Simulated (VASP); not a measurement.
LiDy3 in VASP: convergence with k mesh

Input of the first run (k mesh 2 × 2 × 2); the others differ in this setting and in those tied to it:

The input INCAR:

```
SYSTEM = LiDy3
PREC = Accurate
ENCUT = 520
EDIFF = 1E-7
ISMEAR = 1
SIGMA = 0.1
LREAL = .FALSE.
LASPH = .TRUE.
NELM = 120
ALGO = Normal
ISIF = 2
LWAVE = .FALSE.
LCHARG = .FALSE.
ISPIN = 2
MAGMOM = 5 5 5 0
LORBIT = 11
LMAXMIX = 6
GGA = PE
```

The input KPOINTS:

```
regular mesh
0
G
  2 2 2
  0 0 0
```

File POSCAR:

```
LiDy3
1.0
    4.8799300000      0.0000000000      0.0000000000
    0.0000000000      4.8799300000      0.0000000000
    0.0000000000      0.0000000000      4.8799300000
Dy Li
3 1
Direct
    0.5000000000      0.5000000000      0.0000000000
    0.5000000000      0.0000000000      0.5000000000
    0.0000000000      0.5000000000      0.5000000000
    0.0000000000      0.0000000000      0.0000000000
```

Potentials or basis: VASP PAW PBE potentials, release 64 (Dy, Li_sv).

Launch:

```sh
$ cat potpaw_PBE.64/Dy/POTCAR potpaw_PBE.64/Li_sv/POTCAR > POTCAR
$ mpirun -np 1 vasp_std > vasp.out
```

The cell comes from a database or a generator and needn't be the stable form of this composition.

Hardware: 1 thread of Intel(R) Xeon(R) Platinum 8488C (Sapphire Rapids) (shared host).

Task: The values tried are 2 × 2 × 2, 3 × 3 × 3, 4 × 4 × 4, 5 × 5 × 5, 6 × 6 × 6, 8 × 8 × 8, 9 × 9 × 9, loosest first. From which on does the largest site moment stay within 0.02 μB of the tightest run that finished?

Result: From 8 × 8 × 8 on.

```tsv
k mesh	energy less the tightest run, at zero smearing (meV/atom)	largest site moment (μB)	SCF cycles	CPU time (s)	peak memory (GiB)
2 × 2 × 2	-93.20	4.50	45	190	0.26
3 × 3 × 3	13.91	4.38	69	280	0.27
4 × 4 × 4	2.81	4.61	44	360	0.29
5 × 5 × 5	-0.33	4.52	56	380	0.3
6 × 6 × 6	-0.18	4.54	47	580	0.37
8 × 8 × 8	-0.49	4.51	43	940	0.43
9 × 9 × 9	0.00	4.51	47	1500	0.45
```

Against the tightest run, the energy stays within 1 meV/atom from 5 × 5 × 5 on. Meshes of other sizes hit other points, so gaps and Fermi surfaces needn't settle smoothly. The tightest run that finished is the yardstick and may itself not be fully converged.

Caveat, for the tightest run too: the magnetic or orbital state may not be the lowest; spin-orbit coupling is left out, which moves the levels of the heavy elements; without U or exact exchange the f levels are misplaced, which can close gaps and shift moments and volumes. The state reached can hang on the start; a lower one may exist.
